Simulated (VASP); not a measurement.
# A VASP study of P (PBEsol): structure first, properties next, part 3 of 6

How well does PBEsol reproduce what experiment finds for P? The cell is relaxed first, and properties follow on it. The start is a cell from a database of measured crystal structures.

VASP 6.6.1, plane waves and PAW; the level of theory is named at each step.

So far. Step 4 (Density, ELF and potential (PBEsol)): In this run the pressure is -0.01 GPa, small enough to go on. Step 5 (Band structure (PBEsol)): There is no gap at this level. The relaxed cell has a, b, c = 3.328, 10.265, 4.198 Å (conventional setting).

## Step 6: Density of states (PBEsol)

Level of this step: PBEsol; plane waves and PAW (P) (VASP).

A density of states needs more k-points than a total energy; ISMEAR = -5 takes tetrahedra, and LORBIT projects the states on the PAW spheres. The mesh is finer than in the run before.

File INCAR:

```
SYSTEM = P
PREC = Accurate
ENCUT = 400
EDIFF = 1E-06
NELM = 100
ISMEAR = -5
SIGMA = 0.05
LREAL = .FALSE.
ALGO = Normal
GGA = PS
NBANDS = 24
LORBIT = 11
LWAVE = .FALSE.
LCHARG = .FALSE.
KPAR = 4
NEDOS = 2001
```

File POSCAR:

```
P
1.0
    3.3284083192      0.0000000000      0.0000000000
    0.0000000000      0.0000000000      4.1979127613
    1.6642041596     -5.1323015581      0.0000000000
P
4
Direct
    0.1050608639      0.0733903978      0.7898782723
    0.3949391361      0.5733903978      0.2101217277
    0.8949391361      0.9266096022      0.2101217277
    0.6050608639      0.4266096022      0.7898782723
```

File KPOINTS:

```
Automatic mesh
0
Gamma
9 7 9
0 0 0
```

The projector-augmented-wave data sets are P (PBE family, release 64).

Command:

```console
$ mpirun -np 4 vasp_std
```

Output:

```text
[... set-up lines as in an earlier step ...]
 entering main loop
       N       E                     dE             d eps       ncg     rms          rms(c)
DAV:   1     0.388608614618E+02    0.38861E+02   -0.68171E+03  4800   0.578E+02
DAV:   2    -0.207066585102E+02   -0.59568E+02   -0.56992E+02  6376   0.116E+02
DAV:   3    -0.232060773568E+02   -0.24994E+01   -0.24837E+01  6304   0.217E+01
DAV:   4    -0.232260879066E+02   -0.20011E-01   -0.20007E-01  5848   0.245E+00
DAV:   5    -0.232263354802E+02   -0.24757E-03   -0.24757E-03  6448   0.253E-01    0.101E+01
DAV:   6    -0.230934373713E+02    0.13290E+00   -0.35964E-02  5792   0.926E-01    0.589E+00
DAV:   7    -0.230341418131E+02    0.59296E-01   -0.73954E-02  6104   0.125E+00    0.227E-01
DAV:   8    -0.230339044364E+02    0.23738E-03   -0.90874E-03  5816   0.454E-01    0.139E-01
DAV:   9    -0.230339093011E+02   -0.48646E-05   -0.43628E-04  6256   0.939E-02    0.733E-02
DAV:  10    -0.230338874544E+02    0.21847E-04   -0.37645E-05  5960   0.265E-02    0.296E-02
DAV:  11    -0.230338904814E+02   -0.30271E-05   -0.64274E-06  6272   0.127E-02    0.787E-03
DAV:  12    -0.230338919284E+02   -0.14470E-05   -0.27565E-07  4048   0.256E-03    0.227E-03
DAV:  13    -0.230338916589E+02    0.26957E-06   -0.52834E-08  3720   0.119E-03
   1 F= -.23033892E+02 E0= -.23033892E+02  d E =0.000000E+00
 -----------------------------------------------------------------------------
|                                                                             |
|           W    W    AA    RRRRR   N    N  II  N    N   GGGG   !!!           |
|           W    W   A  A   R    R  NN   N  II  NN   N  G    G  !!!           |
|           W    W  A    A  R    R  N N  N  II  N N  N  G       !!!           |
|           W WW W  AAAAAA  RRRRR   N  N N  II  N  N N  G  GGG   !            |
|           WW  WW  A    A  R   R   N   NN  II  N   NN  G    G                |
|           W    W  A    A  R    R  N    N  II  N    N   GGGG   !!!           |
|                                                                             |
|     Tetrahedron method does not include variations of the Fermi             |
|     occupations, so forces and stress will be inaccurate. We suggest        |
|     using a different smearing scheme ISMEAR = 1 or 2 for metals in         |
|     relaxations.                                                            |
|                                                                             |
 -----------------------------------------------------------------------------
```

Wall time 8.8 s (4 MPI ranks of Intel Xeon 6975P-C (Granite Rapids), shared host); peak memory 0.82 GiB.

Parts of OUTCAR (step 6):

```text
   k-points           NKPTS =    100   k-points in BZ     NKDIM =    100   number of bands    NBANDS=     24

   NELECT =      20.0000    total number of electrons

 E-fermi :   7.1738

 k-point     1 :       0.0000    0.0000    0.0000
  band No.  band energies     occupation
    ...
      6       2.8870      2.00000
      7       3.0577      2.00000
      8       4.3016      2.00000
      9       4.5359      2.00000
     10       5.8126      2.00000
     11       8.1420      0.00000
     12       8.2856      0.00000
     13       9.0041      0.00000
     14      10.4931      0.00000
     15      12.6022      0.00000
    ...

  Total       -0.1838384      0.2951601     -0.0256812      0.0000000      0.0000000      0.0000000
  in kB       -4.1073780      6.5945638     -0.5737786      0.0000000      0.0000000      0.0000000
  external PRESSURE =       0.6378024 kB  Pullay stress =       0.0000000 kB

 POSITION                                       TOTAL-FORCE (eV/Angst)
 -----------------------------------------------------------------------------------
      1.66420     -4.05389      0.30809         0.000000      0.041789      0.008583
      1.66420     -1.07841      2.40704        -0.000000     -0.041789      0.008583
      3.32841     -1.07841      3.88983        -0.000000     -0.041789     -0.008583
      3.32841     -4.05389      1.79087         0.000000      0.041789     -0.008583
 -----------------------------------------------------------------------------------
    total drift:                                0.000000     -0.000000      0.000000

  FREE ENERGIE OF THE ION-ELECTRON SYSTEM (eV)
  ---------------------------------------------------
  free  energy   TOTEN  =       -23.0338916589 eV

  energy  without entropy=      -23.0338916589  energy(sigma->0) =      -23.03389166

[... 7 parts as in an earlier step ...]

[... 9 further parts left out ...]
```

With tetrahedra the forces and stress of a metal are not exact derivatives of the energy.

This step gave:

```
SCF cycles             : 13
irreducible k-points   : 100
Fermi energy           : 7.174 eV
pressure               : 0.06378 GPa
DOS at the Fermi level : 0.01615 states/eV/cell
```

The density of states has structure finer than the step of the table below, so its rows give means over 0.5 eV, whole bins alone (the curve runs from -12.0 to 5.48 eV). Peaks (eV: height): total -5.43: 2.69, -4.02: 2.69, -3.36: 2.44, -1.96: 2.64, 2.09: 3.84, 3.58: 2.73, 4.41: 2.68; P p -4.02: 1.04, -3.36: 1.00, -1.96: 1.04, 2.09: 1.16, 2.92: 1.06, 3.58: 0.969, 4.41: 0.956; P s -10.39: 0.533, -9.56: 0.892, -5.35: 0.247, 2.01: 0.273.

States under -12.0 eV and over 5.5 eV are left out. Density of states against energy, zero at the Fermi level; means over each step; values in states/eV/cell:

| energy (eV) | total | P p | P s |
| --- | --- | --- | --- |
| -11.5 | 0.0584 | 0.00491 | 0.0287 |
| -11.0 | 0.385 | 0.0412 | 0.175 |
| -10.5 | 1.07 | 0.131 | 0.466 |
| -10.0 | 1.54 | 0.180 | 0.657 |
| -9.5 | 1.69 | 0.201 | 0.742 |
| -9.0 | 0.784 | 0.108 | 0.322 |
| -8.5 | 0.688 | 0.103 | 0.274 |
| -8.0 | 0.544 | 0.0934 | 0.203 |
| -7.5 | 0.500 | 0.106 | 0.155 |
| -7.0 | 0.867 | 0.260 | 0.119 |
| -6.5 | 1.46 | 0.481 | 0.118 |
| -6.0 | 1.87 | 0.660 | 0.127 |
| -5.5 | 2.49 | 0.898 | 0.199 |
| -5.0 | 1.80 | 0.642 | 0.166 |
| -4.5 | 1.81 | 0.667 | 0.149 |
| -4.0 | 2.42 | 0.941 | 0.155 |
| -3.5 | 2.22 | 0.902 | 0.128 |
| -3.0 | 2.07 | 0.857 | 0.100 |
| -2.5 | 1.95 | 0.785 | 0.0962 |
| -2.0 | 2.41 | 0.949 | 0.162 |
| -1.5 | 1.98 | 0.807 | 0.147 |
| -1.0 | 0.952 | 0.409 | 0.0660 |
| -0.5 | 0.538 | 0.232 | 0.0375 |
| 0.0 | 0.0902 | 0.0303 | 0.00665 |
| 0.5 | 0.905 | 0.241 | 0.0743 |
| 1.0 | 1.69 | 0.445 | 0.138 |
| 1.5 | 2.67 | 0.744 | 0.223 |
| 2.0 | 3.31 | 0.989 | 0.231 |
| 2.5 | 2.89 | 0.969 | 0.159 |
| 3.0 | 2.65 | 0.950 | 0.116 |
| 3.5 | 2.45 | 0.865 | 0.104 |
| 4.0 | 2.32 | 0.822 | 0.0921 |
| 4.5 | 2.31 | 0.757 | 0.0908 |
| 5.0 | 1.73 | 0.513 | 0.0620 |

The finer mesh and the other smearing move the Fermi level by +0.07 eV from the 6×5×6 run, one measure of the sampling error in the zero of the bands above. Of the states within 0.3 eV of the Fermi level, the largest shares in the PAW spheres are P p 32 % and P s 7 %. The rest lies in smaller channels or between the spheres.

(Continued in part 4 of 6.)

[Lines on the potential files, build, host, timing and source positions are cut from VASP's logs without a mark.]

[Logs are printed without paths, hosts, clocks, repeated set-up lines and the standing remarks that a program may print on its own settings, such as how far it seeks lower states.]

[Hosts, paths, dates, database ids (printed as entryN), source tags and the programs' standing remarks are cut or masked in the printed files.]

[A measured line is paired with the nearest computed mode of its activity, which favours agreement.]

[In band tables of VASP the shares of atoms and orbitals are scaled to a sum of 1 inside the atoms' spheres.]
